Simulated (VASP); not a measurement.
**Band gap of TiClO at several levels of theory**

Aim: the gap of TiClO on one structure at many levels of theory. The starting structure is a measured crystal structure from the Crystallography Open Database. The atoms were first relaxed with LDA+U (Ti d 4 eV) in that cell, in a run that isn't shown, and the relaxed structure is the one below. Meshes and data sets differ where the inputs say so.

Program: VASP 6.6.1. Level of theory: Kohn-Sham DFT with plane waves and PAW; LDA, PBE, r2SCAN, TB-mBJ, LDA+U (Ti d 4 eV), r2SCAN+U (Ti d 2 eV) and HSE06. Results are calculated unless marked as measured.

## 1. The structure

Symmetry: Pmmn, No. 59, orthorhombic system. Conventional cell: a = 3.361 Å, b = 3.786 Å, c = 8.045 Å, α = 90.00°, β = 90.00°, γ = 90.00°. Nearest to Ti lie 4 O at 1.97 to 2.16 Å and 2 Cl at 2.41 Å. Nearest to Cl lie 2 Ti at 2.41 Å. Nearest to O lie 4 Ti at 1.97 to 2.16 Å. Farther neighbours and most contacts between anions are not listed.

As a file:

```
Ti Cl O
1.0
     3.36100    0.00000    0.00000
     0.00000    3.78600    0.00000
     0.00000    0.00000    8.04500
Ti Cl O
2 2 2
Direct
  0.50000 0.00000 0.11822
  0.00000 0.50000 0.88178
  0.00000 0.00000 0.33215
  0.50000 0.50000 0.66785
  0.50000 0.50000 0.05143
  0.00000 0.00000 0.94857
```

## 2. Bands with LDA

LDA, the lowest rung, knows the local density alone.

File INCAR:

```
SYSTEM = TiClO
PREC = Accurate
ENCUT = 460
EDIFF = 1E-06
NELM = 100
ISMEAR = 0
SIGMA = 0.03
LREAL = .FALSE.
ALGO = Normal
GGA = CA
NBANDS = 44
ISPIN = 2
MAGMOM = 1 -1 0 0 0 0
LASPH = .TRUE.
LMAXMIX = 4
LORBIT = 11
LWAVE = .FALSE.
LCHARG = .FALSE.
KPAR = 8
```

File POSCAR:

```
TiClO
1.0
    3.3610000000      0.0000000000      0.0000000000
    0.0000000000      3.7860000000      0.0000000000
    0.0000000000      0.0000000000      8.0450000000
Ti Cl O
2 2 2
Direct
    0.5000000000      0.0000000000      0.1182187641
    0.0000000000      0.5000000000      0.8817812359
    0.0000000000      0.0000000000      0.3321543223
    0.5000000000      0.5000000000      0.6678456777
    0.5000000000      0.5000000000      0.0514267885
    0.0000000000      0.0000000000      0.9485732115
```

File KPOINTS:

```
Automatic mesh
0
Gamma
6 6 4
0 0 0
```

File KPOINTS_OPT:

```
Line mode
8
Line-mode
Reciprocal
  0.00000000   0.00000000   0.00000000 GAMMA
  0.50000000   0.00000000   0.00000000 X

  0.50000000   0.00000000   0.00000000 X
  0.50000000   0.50000000   0.00000000 S

  0.50000000   0.50000000   0.00000000 S
  0.00000000   0.50000000   0.00000000 Y

  0.00000000   0.50000000   0.00000000 Y
  0.00000000   0.00000000   0.00000000 GAMMA

  0.00000000   0.00000000   0.00000000 GAMMA
  0.00000000   0.00000000   0.50000000 Z

  0.00000000   0.00000000   0.50000000 Z
  0.50000000   0.00000000   0.50000000 U

  0.50000000   0.00000000   0.50000000 U
  0.50000000   0.50000000   0.50000000 R

  0.50000000   0.50000000   0.50000000 R
  0.00000000   0.50000000   0.50000000 T

  0.00000000   0.50000000   0.50000000 T
  0.00000000   0.00000000   0.50000000 Z

  0.00000000   0.50000000   0.00000000 Y
  0.00000000   0.50000000   0.50000000 T

  0.50000000   0.00000000   0.50000000 U
  0.50000000   0.00000000   0.00000000 X

  0.50000000   0.50000000   0.00000000 S
  0.50000000   0.50000000   0.50000000 R
```

Potentials, in the order of the species: Ti_sv, Cl and O (LDA family, release 64).

On the command line:

```sh
$ mpirun -np 8 vasp_std
```

The program printed:

```text
[banner, memory and clock lines left out]
running    8 mpi-ranks, on    1 nodes
 distrk:  each k-point on    1 cores,    8 groups
 distr:  one band on    1 cores,    1 groups

 POSCAR found type information on POSCAR TiClO
 POSCAR found :  3 types and       6 ions
|                                                                             |
|           W    W    AA    RRRRR   N    N  II  N    N   GGGG   !!!           |
|           W    W   A  A   R    R  NN   N  II  NN   N  G    G  !!!           |
|           W    W  A    A  R    R  N N  N  II  N N  N  G       !!!           |
|           W WW W  AAAAAA  RRRRR   N  N N  II  N  N N  G  GGG   !            |
|           WW  WW  A    A  R   R   N   NN  II  N   NN  G    G                |
|           W    W  A    A  R    R  N    N  II  N    N   GGGG   !!!           |
|                                                                             |
|     For optimal performance we recommend to set                             |
|       NCORE = 2 up to number-of-cores-per-socket                            |
|     NCORE specifies how many cores store one orbital (NPAR=cpu/NCORE).      |
|     This setting can greatly improve the performance of VASP for DFT.       |
|     The default, NCORE=1 might be grossly inefficient on modern             |
|     multi-core architectures or massively parallel machines. Do your        |
|     Unfortunately you need to use the default for GW and RPA                |
|     calculations (for HF NCORE is supported but not extensively tested      |
|     yet).                                                                   |
|                                                                             |

 LDA part: xc-table for (Slater(with rela. corr.)+CA(PZ))
 , standard interpolation
 POSCAR, INCAR and KPOINTS ok, starting setup
 FFT: planning ... GRIDC
 FFT: planning ... GRID_SOFT
 FFT: planning ... GRID
 WAVECAR not read
 entering main loop
       N       E                     dE             d eps       ncg     rms          rms(c)
DAV:   1     0.566285023891E+03    0.56629E+03   -0.21486E+04  8448   0.110E+03
DAV:   2     0.210138115140E+02   -0.54527E+03   -0.50684E+03  8668   0.354E+02
DAV:   3    -0.503924326482E+02   -0.71406E+02   -0.69817E+02 11356   0.129E+02
DAV:   4    -0.557719781046E+02   -0.53795E+01   -0.53285E+01 12972   0.308E+01
DAV:   5    -0.560059398433E+02   -0.23396E+00   -0.23382E+00 11196   0.471E+00    0.230E+01
DAV:   6    -0.474602339913E+02    0.85457E+01   -0.26360E+01 10520   0.433E+01    0.896E+00
DAV:   7    -0.471434357271E+02    0.31680E+00   -0.43285E+00  9496   0.155E+01    0.676E+00
DAV:   8    -0.470288281723E+02    0.11461E+00   -0.85293E-01 10596   0.587E+00    0.160E+00
DAV:   9    -0.470235668456E+02    0.52613E-02   -0.83054E-02 10788   0.215E+00    0.730E-01
DAV:  10    -0.470196533434E+02    0.39135E-02   -0.16147E-02 10336   0.990E-01    0.391E-01
DAV:  11    -0.470200186276E+02   -0.36528E-03   -0.30816E-03 10804   0.308E-01    0.203E-01
DAV:  12    -0.470197739755E+02    0.24465E-03   -0.62332E-04  9912   0.189E-01    0.540E-02
DAV:  13    -0.470197570789E+02    0.16897E-04   -0.82313E-05 11440   0.578E-02    0.220E-02
DAV:  14    -0.470197580393E+02   -0.96045E-06   -0.11875E-05  9928   0.253E-02    0.136E-02
DAV:  15    -0.470197585262E+02   -0.48685E-06   -0.21338E-06  7704   0.809E-03
   1 F= -.47019759E+02 E0= -.47018368E+02  d E =-.278201E-02  mag=     0.0000
 Start KPOINTS_OPT (optional k-point list driver)
k-point batch [1-48\96]
       N       E                     dE             ncg
DAV:   1    -0.318757332894E+04   -0.46896E+05     8460
DAV:   2    -0.281700337992E+05   -0.24982E+05     8800
DAV:   3    -0.314156115808E+05   -0.32456E+04    11240
DAV:   4    -0.316988856168E+05   -0.28327E+03    13008
DAV:   5    -0.317118468431E+05   -0.12961E+02    10984
DAV:   6    -0.317119690806E+05   -0.12224E+00    11128
DAV:   7    -0.317119730485E+05   -0.39679E-02    10980
DAV:   8    -0.317119730913E+05   -0.42746E-04    10604
DAV:   9    -0.317119730923E+05   -0.99085E-06     7044
k-point batch [49-96\96]
       N       E                     dE             ncg
DAV:   1    -0.331308194023E+04   -0.71048E+05     8448
DAV:   2    -0.282999840609E+05   -0.24987E+05     8768
DAV:   3    -0.315482406071E+05   -0.32483E+04    11304
DAV:   4    -0.318364471565E+05   -0.28821E+03    12668
DAV:   5    -0.318498112544E+05   -0.13364E+02    10840
DAV:   6    -0.318499212655E+05   -0.11001E+00    10748
DAV:   7    -0.318499246461E+05   -0.33806E-02    10768
DAV:   8    -0.318499247007E+05   -0.54558E-04    10232
DAV:   9    -0.318499247026E+05   -0.18527E-05     6940
DAV:  10    -0.318499247028E+05   -0.19656E-06     5916
```

Run time: 55 s. Hardware: 8 MPI ranks of Intel Xeon Platinum 8488C (Sapphire Rapids), shared host; peak memory 4.3 GiB.

The logs omit lines about the potential files and the build; timing stands in the text.

OUTCAR, selected parts (step 2):

```text
ion  position               nearest neighbor table
   1  0.500  0.000  0.118-   5 1.97   5 1.97   6 2.16   6 2.16   3 2.41   3 2.41
   2  0.000  0.500  0.882-   6 1.97   6 1.97   5 2.16   5 2.16   4 2.41   4 2.41
   3  0.000  0.000  0.332-   1 2.41   1 2.41
   4  0.500  0.500  0.668-   2 2.41   2 2.41
   5  0.500  0.500  0.051-   1 1.97   1 1.97   2 2.16   2 2.16
   6  0.000  0.000  0.949-   2 1.97   2 1.97   1 2.16   1 2.16

  LATTYP: Found a simple orthorhombic cell.
 ALAT       =     3.3610000000
 B/A-ratio  =     1.1264504612
 C/A-ratio  =     2.3936328474

 Subroutine GETGRP returns: Found  8 space group operations
 (whereof  4 operations were pure point group operations)

The static configuration has the point symmetry C_2v.
 The point group associated with its full space group is D_2h.

 Found     48 irreducible k-points:

   k-points           NKPTS =     48   k-points in BZ     NKDIM =     48   number of bands    NBANDS=     44

   dimension x,y,z NGX =    24 NGY =   28 NGZ =   56
   dimension x,y,z NGXF=    48 NGYF=   56 NGZF=  112

   ENCUT  =  460.0 eV  33.81 Ry    5.81 a.u.   5.88  6.62 14.07*2*pi/ulx,y,z

   NELECT =      50.0000    total number of electrons

 k-points in reciprocal lattice and weights: Automatic mesh
   0.00000000  0.00000000  0.00000000       0.007
   0.16666667  0.00000000  0.00000000       0.014
   0.33333333  0.00000000  0.00000000       0.014
   0.50000000  0.00000000  0.00000000       0.007
   0.00000000  0.16666667  0.00000000       0.014
   0.16666667  0.16666667  0.00000000       0.028
   0.33333333  0.16666667  0.00000000       0.028
   0.50000000  0.16666667  0.00000000       0.014
   0.00000000  0.33333333  0.00000000       0.014
[...]
0.33333333  0.50000000  0.50000000       0.014
   0.50000000  0.50000000  0.50000000       0.007

 average (electrostatic) potential at core
       1 -77.2091       2 -77.2091       3 -95.6661       4 -95.6661       5 -72.8978
       6 -72.8978

 E-fermi :   5.1836

 spin component 1
 k-point     1 :       0.0000    0.0000    0.0000
  band No.  band energies     occupation
    ...
     22       1.1850      1.00000
     23       1.2684      1.00000
     24       1.5409      1.00000
     25       4.6674      1.00000
     26       4.7484      1.00000
     27       5.2853      0.00000
     28       5.8897      0.00000
     29       6.3989      0.00000
     30       6.8486      0.00000
     31       7.1642      0.00000
    ...

 k-point     2 :       0.1667    0.0000    0.0000
  band No.  band energies     occupation
    ...
     22       1.0132      1.00000
     23       1.1023      1.00000
     24       1.3293      1.00000
     25       4.8361      1.00000
     26       5.0379      1.00000
     27       5.6334      0.00000
     28       5.8070      0.00000
     29       6.3069      0.00000
     30       6.7536      0.00000
     31       6.8852      0.00000
    ...

 k-point     3 :       0.3333    0.0000    0.0000
  band No.  band energies     occupation
    ...
     21       0.6824      1.00000
     22       0.7550      1.00000
     23       1.2322      1.00000
     24       1.4372      1.00000
     25       5.0260      1.00000
     26       5.4600      0.00000
     27       5.6636      0.00000
     28       6.0890      0.00000
     29       6.1046      0.00000
     30       6.5114      0.00000
    ...

 k-point     4 :       0.5000    0.0000    0.0000
  band No.  band energies     occupation
    ...
     21       0.5919      1.00000
     22       0.5998      1.00000
     23       1.4048      1.00000
     24       1.4396      1.00000
     25       5.1365      0.98684
     26       5.5986      0.00000
     27       5.6066      0.00000
     28       6.0007      0.00000
     29       6.2244      0.00000
     30       6.3458      0.00000
    ...

 k-point     5 :       0.0000    0.1667    0.0000
  band No.  band energies     occupation
    ...
     22       0.9167      1.00000
     23       1.1725      1.00000
     24       1.3786      1.00000
     25       4.7036      1.00000
     26       5.1316      0.99290
     27       5.2799      0.00000
     28       5.9443      0.00000
     29       5.9630      0.00000
     30       6.3510      0.00000
     31       7.2306      0.00000
    ...

 k-point     6 :       0.1667    0.1667    0.0000
  band No.  band energies     occupation
    ...
     22       0.7832      1.00000
     23       1.1284      1.00000
     24       1.2001      1.00000
     25       5.0668      1.00000
     26       5.1299      0.99438
     27       5.6433      0.00000
     28       5.7843      0.00000
     29       5.9161      0.00000
     30       6.2775      0.00000
     31       6.9531      0.00000
    ...

  Total       -6.0069459     -3.1667667     -3.6375416      0.0000000      0.0000000      0.0000000
  in kB      -94.0132643    -49.5623034    -56.9302878      0.0000000      0.0000000      0.0000000
  external PRESSURE =     -66.8352852 kB  Pullay stress =       0.0000000 kB

  energy-cutoff  :      460.00
  volume of cell :      102.37
      direct lattice vectors                 reciprocal lattice vectors
     3.361000000  0.000000000  0.000000000     0.297530497  0.000000000  0.000000000
     0.000000000  3.786000000  0.000000000     0.000000000  0.264131009  0.000000000
     0.000000000  0.000000000  8.045000000     0.000000000  0.000000000  0.124300808

 POSITION                                       TOTAL-FORCE (eV/Angst)
 -----------------------------------------------------------------------------------
      1.68050      0.00000      0.95107         0.000000      0.000000     -0.481843
      0.00000      1.89300      7.09393         0.000000      0.000000      0.481843
      0.00000      0.00000      2.67218         0.000000      0.000000     -0.372144
      1.68050      1.89300      5.37282         0.000000      0.000000      0.372144
      1.68050      1.89300      0.41373         0.000000      0.000000      0.088323
      0.00000      0.00000      7.63127         0.000000      0.000000     -0.088323
 -----------------------------------------------------------------------------------
    total drift:                                0.000000      0.000000      0.000000

  FREE ENERGIE OF THE ION-ELECTRON SYSTEM (eV)
  ---------------------------------------------------
  free  energy   TOTEN  =       -47.0197585262 eV

  energy  without entropy=      -47.0169765187  energy(sigma->0) =      -47.01836752

 total charge
# of ion       s       p       d       tot
------------------------------------------
    1        2.171   6.177   1.877  10.226
    2        2.171   6.177   1.877  10.226
    3        1.598   3.508   0.000   5.106
    4        1.598   3.508   0.000   5.106
    5        1.558   3.483   0.000   5.041
    6        1.558   3.483   0.000   5.041
--------------------------------------------------
tot         10.655  26.336   3.754  40.745

 magnetization (x)
# of ion       s       p       d       tot
------------------------------------------
    1        0.004   0.004   0.573   0.581
    2       -0.004  -0.004  -0.573  -0.581
    3       -0.000   0.000   0.000   0.000
    4        0.000  -0.000   0.000  -0.000
    5       -0.001  -0.024   0.000  -0.025
    6        0.001   0.024   0.000   0.025
--------------------------------------------------
tot          0.000   0.000   0.000   0.000

[... 1 further part left out ...]
```

The run shows no gap at this level; if that holds and bands cross the Fermi level widely, this k-mesh is coarse for it. At this level the cell is under a tension of 6.7 GPa, so at these settings it is away from equilibrium.

LDA gives no gap.

## 3. Bands with PBE

PBE, the usual starting point, adds the gradient of the density.

INCAR: that of step 2 with these lines changed.

```diff
@@ -9,3 +9,3 @@
 ALGO = Normal
-GGA = CA
+GGA = PE
 NBANDS = 44
```

POSCAR is that of step 2.

KPOINTS is that of step 2.

KPOINTS_OPT is that of step 2.

PAW data sets: Ti_sv, Cl and O (PBE family, release 64).

On the command line:

```sh
$ mpirun -np 8 vasp_std
```

The program printed:

```text
[banner, memory and clock lines left out]
running    8 mpi-ranks, on    1 nodes
[...]
[... a notice as in an earlier step ...]

 LDA part: xc-table for (Slater+PW92), standard interpolation
 POSCAR, INCAR and KPOINTS ok, starting setup
[...]
entering main loop
       N       E                     dE             d eps       ncg     rms          rms(c)
DAV:   1     0.579590269161E+03    0.57959E+03   -0.21531E+04  8448   0.111E+03
DAV:   2     0.276867016475E+02   -0.55190E+03   -0.51220E+03  8680   0.356E+02
DAV:   3    -0.461336711153E+02   -0.73820E+02   -0.72163E+02 11328   0.131E+02
DAV:   4    -0.517660001197E+02   -0.56323E+01   -0.55787E+01 13112   0.318E+01
[...]
DAV:  16    -0.429513895568E+02   -0.16830E-04   -0.29990E-05  9784   0.321E-02    0.107E-02
DAV:  17    -0.429513923910E+02   -0.28342E-05   -0.43837E-06  9712   0.127E-02    0.629E-03
DAV:  18    -0.429513930344E+02   -0.64340E-06   -0.85306E-07  6296   0.584E-03
   1 F= -.42951393E+02 E0= -.42949832E+02  d E =-.312186E-02  mag=    -0.0000
 Start KPOINTS_OPT (optional k-point list driver)
k-point batch [1-48\96]
       N       E                     dE             ncg
DAV:   1    -0.248804873563E+04   -0.46196E+05     8460
DAV:   2    -0.277268456726E+05   -0.25239E+05     8824
DAV:   3    -0.310755129954E+05   -0.33487E+04    11168
DAV:   4    -0.313735271417E+05   -0.29801E+03    13048
[...]
DAV:   8    -0.313867546437E+05   -0.63791E-04    10912
DAV:   9    -0.313867546455E+05   -0.18473E-05     7052
DAV:  10    -0.313867546457E+05   -0.23371E-06     6644
k-point batch [49-96\96]
       N       E                     dE             ncg
DAV:   1    -0.260995445725E+04   -0.70345E+05     8448
DAV:   2    -0.278542277689E+05   -0.25244E+05     8800
DAV:   3    -0.312047393308E+05   -0.33505E+04    11304
DAV:   4    -0.315060057913E+05   -0.30127E+03    12780
[...]
DAV:   8    -0.315202012402E+05   -0.77707E-04    10592
DAV:   9    -0.315202012431E+05   -0.29338E-05     7056
DAV:  10    -0.315202012434E+05   -0.25578E-06     6084
```

Run time: 61 s. Hardware: 8 MPI ranks; peak memory 4.6 GiB; 8.1 min of CPU time.

Parts of OUTCAR (step 3):

```text
  Total       -0.2883206      2.1448166      1.1415468      0.0000000      0.0000000      0.0000000
  in kB       -4.5124371     33.5680079     17.8660748      0.0000000      0.0000000      0.0000000
  external PRESSURE =      15.6405486 kB  Pullay stress =       0.0000000 kB

 POSITION                                       TOTAL-FORCE (eV/Angst)
 -----------------------------------------------------------------------------------
      1.68050      0.00000      0.95107         0.000000      0.000000     -0.251238
      0.00000      1.89300      7.09393         0.000000      0.000000      0.251238
      0.00000      0.00000      2.67218         0.000000      0.000000      0.119399
      1.68050      1.89300      5.37282         0.000000      0.000000     -0.119399
      1.68050      1.89300      0.41373         0.000000      0.000000      0.241147
      0.00000      0.00000      7.63127         0.000000      0.000000     -0.241147
 -----------------------------------------------------------------------------------
    total drift:                                0.000000      0.000000      0.000000

  FREE ENERGIE OF THE ION-ELECTRON SYSTEM (eV)
  ---------------------------------------------------
  free  energy   TOTEN  =       -42.9513930344 eV

  energy  without entropy=      -42.9482711721  energy(sigma->0) =      -42.94983210

 magnetization (x)
# of ion       s       p       d       tot
------------------------------------------
    1        0.007   0.006   0.779   0.792
    2       -0.007  -0.006  -0.779  -0.792
    3        0.000  -0.003   0.000  -0.003
    4       -0.000   0.003   0.000   0.003
    5       -0.002  -0.033   0.000  -0.035
    6        0.002   0.033   0.000   0.035
--------------------------------------------------
tot          0.000   0.000   0.000   0.000

[... 2 parts as in an earlier step ...]

[... 1 further part left out ...]
[key lines of the parts left out:]
E-fermi :   5.4195
```

PBE gives no gap.

(Part 1 of 3 ends here.)

[Lines on the potential files, build, host, timing and source positions are cut from VASP's logs without a mark.]

[Logs are printed without paths, hosts, clocks, repeated set-up lines and the standing remarks that a program may print on its own settings, such as how far it seeks lower states.]

[Hosts, paths, dates, database ids (printed as entryN), source tags and the programs' standing remarks are cut or masked in the printed files.]
